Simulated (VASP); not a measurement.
# ThCu2P2 (P-3m1) in VASP: further runs

Runs on ThCu2P2. Level: PBEsol+U. Tasks: single point.

Everything below comes from runs of VASP 6.6.1. Logs are shortened: lines on timing, memory, paths and dates and some standing lists are left out, and cuts for length are marked.

## 1. The cell of the first run

Symmetry: P-3m1, No. 164, trigonal system. The conventional cell has a = 4.028 Å, b = 4.028 Å, c = 6.469 Å, α = 90.00°, β = 90.00°, γ = 120.00°. Within 3.2 Å of P (site symmetry 3m) lie 4 Cu at 2.41 Å and 3 Th at 2.89 Å. Within 3.4 Å of Cu (site symmetry 3m) lie 4 P at 2.41 Å and 3 Cu at 2.92 Å and 3 Th at 3.30 Å. Within 3.8 Å of Th (site symmetry -3m) lie 6 P at 2.89 Å and 6 Cu at 3.30 Å.

## 2. Single point, PBEsol+U, collinear spin

File INCAR:

```
PREC = Accurate
ENCUT = 700
EDIFF = 1E-6
ISMEAR = 0
SIGMA = 0.1
LREAL = F
LASPH = T
NELM = 200
ALGO = Normal
ISIF = 2
LWAVE = F
LCHARG = F
ISPIN = 2
MAGMOM = 0 0 1 1 0
LORBIT = 11
LMAXMIX = 6
LDAU = T
LDAUTYPE = 2
LDAUL = -1 2 -1
LDAUU = 0 6.6 0
LDAUJ = 0 0 0
LDAUPRINT = 1
GGA = PS
NBANDS = 42
GGA_COMPAT = F
```

File KPOINTS:

```
regular mesh
0
Gamma
  7 7 4
```

File POSCAR:

```
ThCu2P2
1.0
    4.0279998600      0.0000000000      0.0000000000
   -2.0139999300      3.4883502000      0.0000000000
    0.0000000000      0.0000000000      6.4690000000
P Cu Th
2 2 1
Direct
    0.3333333300      0.6666666700      0.2645000000
    0.6666666700      0.3333333300      0.7355000000
    0.3333333300      0.6666666700      0.6370000000
    0.6666666700      0.3333333300      0.3630000000
    0.0000000000      0.0000000000      0.0000000000
```

Potentials or basis: VASP PAW PBE potentials, release 64 (P, Cu_sv_GW, Th).

The run is started by

```
$ cat potpaw_PBE.64/P/POTCAR potpaw_PBE.64/Cu_sv_GW/POTCAR potpaw_PBE.64/Th/POTCAR > POTCAR
$ mpirun -np 1 vasp_std > vasp.out
```

OUTCAR:

```text
PREC = Accurate
   ENCUT = 700
   EDIFF = 1E-6
   ISMEAR = 0
   LREAL = F
   LASPH = T
   NELM = 200
   ISIF = 2
   ISPIN = 2
   LORBIT = 11
   GGA = PS

 ion  position               nearest neighbor table
   1  0.333  0.667  0.264-   3 2.41   4 2.41   4 2.41   4 2.41   5 2.89   5 2.89   5 2.89
   2  0.667  0.333  0.736-   4 2.41   3 2.41   3 2.41   3 2.41   5 2.89   5 2.89   5 2.89
   3  0.333  0.667  0.637-   1 2.41   2 2.41   2 2.41   2 2.41
   4  0.667  0.333  0.363-   2 2.41   1 2.41   1 2.41   1 2.41
   5  0.000  0.000  0.000-   1 2.89   2 2.89   1 2.89   2 2.89   2 2.89   1 2.89

  LATTYP: Found a hexagonal cell.
 ALAT       =     4.0279998600
 C/A-ratio  =     1.6060080002

  Lattice vectors:

 A1 = (   4.0279998600,   0.0000000000,   0.0000000000)
 A2 = (  -2.0139999300,   3.4883502000,   0.0000000000)
 A3 = (   0.0000000000,   0.0000000000,   6.4690000000)

Analysis of symmetry for initial positions (statically):
=====================================================================
 Subroutine PRICEL returns:
 Original cell was already a primitive cell.

 Routine SETGRP: Setting up the symmetry group for a
 hexagonal supercell.

 Subroutine GETGRP returns: Found 12 space group operations
 (whereof 12 operations were pure point group operations)
 out of a pool of 24 trial point group operations.

The static configuration has the point symmetry D_3d.

Analysis of symmetry for dynamics (positions and initial velocities):
=====================================================================
 Subroutine PRICEL returns:
 Original cell was already a primitive cell.

 Routine SETGRP: Setting up the symmetry group for a
 hexagonal supercell.

 Subroutine GETGRP returns: Found 12 space group operations
 (whereof 12 operations were pure point group operations)
 out of a pool of 24 trial point group operations.

The dynamic configuration has the point symmetry D_3d.
[... 222 lines left out ...]
  o =  0.9067  v =  0.0000  0.0000  0.0000  0.0000  0.0000  0.8419 -0.0000  0.0000  0.5396 -0.0000      0.0000  0.0000  0.0000  0.0000  0.0000  0.0000  0.0000  0.0000  0.0000  0.0000
  o =  0.9067  v =  0.0000  0.5394 -0.0000  0.0000  0.8420  0.0000  0.0000  0.0000  0.0000  0.0000      0.0000  0.0000  0.0000  0.0000  0.0000  0.0000  0.0000  0.0000  0.0000  0.0000
  o =  0.9067  v = -0.8420  0.0000 -0.0000 -0.5394  0.0000  0.0000  0.0000  0.0000  0.0000  0.0000      0.0000  0.0000  0.0000  0.0000  0.0000  0.0000  0.0000  0.0000  0.0000  0.0000
  o =  0.9245  v =  0.0000  0.8420  0.0000 -0.0000 -0.5394  0.0000  0.0000  0.0000  0.0000  0.0000      0.0000  0.0000  0.0000  0.0000  0.0000  0.0000  0.0000  0.0000  0.0000  0.0000
  o =  0.9245  v =  0.5394  0.0000 -0.0000 -0.8420  0.0000  0.0000  0.0000  0.0000  0.0000  0.0000      0.0000  0.0000  0.0000  0.0000  0.0000  0.0000  0.0000  0.0000  0.0000  0.0000
  o =  0.9245  v =  0.0000  0.0000  0.0000  0.0000  0.0000  0.0000 -0.8419 -0.0000 -0.0000  0.5396      0.0000  0.0000  0.0000  0.0000  0.0000  0.0000  0.0000  0.0000  0.0000  0.0000
  o =  0.9245  v =  0.0000  0.0000  0.0000  0.0000  0.0000 -0.5396 -0.0000 -0.0000  0.8419  0.0000      0.0000  0.0000  0.0000  0.0000  0.0000  0.0000  0.0000  0.0000  0.0000  0.0000

 number of electron      60.0000020 magnetization      -0.0000524

 Free energy of the ion-electron system (eV)
  ---------------------------------------------------
  ext. energy  EPLUGINS =         0.00000000
  ---------------------------------------------------
  free energy    TOTEN  =       -26.48701124 eV

  energy without entropy =      -26.48694002  energy(sigma->0) =      -26.48697563

 E-fermi :   7.0982     XC(G=0): -11.3193

 val. band max:        6.9295445981   @ k =   0.0000   0.0000   0.0000
 cond. band min:       7.2937119764   @ k =   0.4286   0.0000   0.5000
 fundamental gap:      0.3641673783
 Fermi energy:         7.0981911376

 spin component 1

 k-point     1 :       0.0000    0.0000    0.0000
  band No.  band energies     occupation
      1    -103.4600      1.00000
      2    -103.4587      1.00000
      3     -61.0924      1.00000
      4     -61.0876      1.00000
      5     -61.0361      1.00000
      6     -61.0361      1.00000
[... 2153 lines left out ...]
     41      11.7111      0.00000
     42      11.8410      0.00000

 [... further k-points ...]
[... 5 lines left out ...]
  --------------------------------------------------------------------------------------
  -------------------------------------------------------------------------------------
  Total       -1.9381238     -1.9381238     -2.1142262      0.0000000      0.0000000      0.0000000
  in kB      -34.1621678    -34.1621677    -37.2662214      0.0000000      0.0000000      0.0000000
  external PRESSURE =     -35.1968523 kB  Pullay stress =       0.0000000 kB

 VOLUME and BASIS-vectors are now :
 -----------------------------------------------------------------------------
  energy-cutoff  :      700.00
  volume of cell :       90.90
      direct lattice vectors                 reciprocal lattice vectors
     4.027999860  0.000000000  0.000000000     0.248262173  0.143334233  0.000000000
    -2.013999930  3.488350200  0.000000000     0.000000000  0.286668466  0.000000000
     0.000000000  0.000000000  6.469000000     0.000000000  0.000000000  0.154583398

 POSITION                                       TOTAL-FORCE (eV/Angst)
 -----------------------------------------------------------------------------------
     -0.00000      2.32557      1.71105        -0.000000     -0.000000      0.060963
      2.01400      1.16278      4.75795        -0.000000      0.000000     -0.060963
     -0.00000      2.32557      4.12075         0.000000     -0.000000     -0.045197
      2.01400      1.16278      2.34825        -0.000000      0.000000      0.045197
      0.00000      0.00000      0.00000        -0.000000      0.000000      0.000000
 -----------------------------------------------------------------------------------
    total drift:                               -0.000000      0.000000      0.000000

  FREE ENERGIE OF THE ION-ELECTRON SYSTEM (eV)
  ---------------------------------------------------
  free  energy   TOTEN  =       -26.4870112350 eV

  energy  without entropy=      -26.4869400202  energy(sigma->0) =      -26.48697563

 total charge

# of ion       s       p       d       f       tot
--------------------------------------------------
    1        1.013   1.509   0.000   0.000   2.522
    2        1.013   1.509   0.000   0.000   2.522
    3        2.240   6.370   9.083   0.003  17.695
    4        2.240   6.370   9.083   0.003  17.695
    5        2.112   5.842   1.036   0.427   9.418
--------------------------------------------------
tot          8.617  21.599  19.203   0.432  49.852

 magnetization (x)

# of ion       s       p       d       f       tot
--------------------------------------------------
    1       -0.000   0.000   0.000   0.000   0.000
    2       -0.000   0.000   0.000   0.000   0.000
    3        0.000   0.000  -0.000   0.000  -0.000
    4        0.000   0.000  -0.000   0.000  -0.000
    5        0.000  -0.000  -0.000  -0.000  -0.000
--------------------------------------------------
tot          0.000   0.000  -0.000  -0.000  -0.000
```

OSZICAR:

```text
N       E                     dE             d eps       ncg     rms          rms(c)
DAV:   1     0.109671903507E+04    0.10967E+04   -0.40166E+04  7534   0.344E+03
DAV:   2     0.130629934312E+03   -0.96609E+03   -0.90153E+03  7294   0.103E+03
DAV:   3    -0.152397543364E+02   -0.14587E+03   -0.14002E+03  8944   0.454E+02
DAV:   4    -0.278037279358E+02   -0.12564E+02   -0.12424E+02  9280   0.145E+02
DAV:   5    -0.282984825040E+02   -0.49475E+00   -0.49248E+00  8360   0.192E+01    0.393E+01
DAV:   6    -0.273941100007E+02    0.90437E+00   -0.22029E+01  8728   0.191E+02    0.276E+01
DAV:   7    -0.274273731554E+02   -0.33263E-01   -0.19821E+01  7576   0.206E+02    0.174E+01
DAV:   8    -0.264868169845E+02    0.94056E+00   -0.61266E+00  8176   0.125E+02    0.474E+00
DAV:   9    -0.265034091452E+02   -0.16592E-01   -0.56897E-01  9072   0.134E+01    0.180E+00
DAV:  10    -0.264867282110E+02    0.16681E-01   -0.79432E-02  9320   0.914E+00    0.839E-01
DAV:  11    -0.264872840679E+02   -0.55586E-03   -0.19931E-02  9312   0.290E+00    0.455E-01
DAV:  12    -0.264870497343E+02    0.23433E-03   -0.18735E-03  8784   0.158E+00    0.209E-01
DAV:  13    -0.264870058514E+02    0.43883E-04   -0.43021E-04  9320   0.309E-01    0.713E-02
DAV:  14    -0.264870116127E+02   -0.57613E-05   -0.30580E-05  8000   0.145E-01    0.141E-02
DAV:  15    -0.264870112350E+02    0.37771E-06   -0.58953E-06  6056   0.317E-02
   1 F= -.26487011E+02 E0= -.26486976E+02  d E =-.712149E-04  mag=    -0.0001
```

stdout:

```text
POSCAR found type information on POSCAR P CuTh
 POSCAR found :  3 types and       5 ions
 scaLAPACK will be used
 -----------------------------------------------------------------------------
|                                                                             |
|                                                                             |
|     You enforced a specific xc type in the INCAR file but a different       |
|     I HOPE YOU KNOW WHAT YOU ARE DOING!                                     |
|                                                                             |
 -----------------------------------------------------------------------------

 LDA part: xc-table for (Slater+PW92), standard interpolation
 POSCAR, INCAR and KPOINTS ok, starting setup
 FFT: planning ... GRIDC
 FFT: planning ... GRID_SOFT
 FFT: planning ... GRID
 WAVECAR not read
 entering main loop
```

It took 4.6 min on 1 thread of AMD EPYC 9R45 (Zen 5), shared host; peak memory 0.47 GiB.

What came out:

| Property | Result |
| --- | --- |
| Free energy | -26.4870 eV |
| Pressure | -3.5 GPa |
| Largest force | 0.061 eV/Å |
| Band gap on the k mesh | 0.36 eV (least direct gap 0.79 eV) |
| Net moment | 0.00 μB per cell |
| Valence electrons inside the program's atomic spheres | P 2.52; Cu 17.70; Th 9.42 |

Forces in eV/Å, atoms in the order of the input:
```
P    0.000  0.000  0.061
P    0.000  0.000 -0.061
Cu   0.000  0.000 -0.045
Cu   0.000  0.000  0.045
Th   0.000  0.000  0.000
```

Eigenvalues of the final occupation matrices:
| site | spin | trace | eigenvalues |
| --- | --- | --- | --- |
| site 3 d | 1 | 4.56 | 0.89 0.91 0.91 0.92 0.92 |
| site 3 d | 2 | 4.56 | 0.89 0.91 0.91 0.92 0.92 |
| site 4 d | 1 | 4.56 | 0.89 0.91 0.91 0.92 0.92 |
| site 4 d | 2 | 4.56 | 0.89 0.91 0.91 0.92 0.92 |

Caveat: the cell stands under tension; the PAW data sets were made with another functional, which shifts forces and pressure a little; spin-orbit coupling is left out, which moves the levels of the heavy elements; an odd mesh through Γ misses points on the zone boundary, where band edges can lie; the U is typed as a test and isn't derived for this compound.

(Continued in part 2 of 2.)
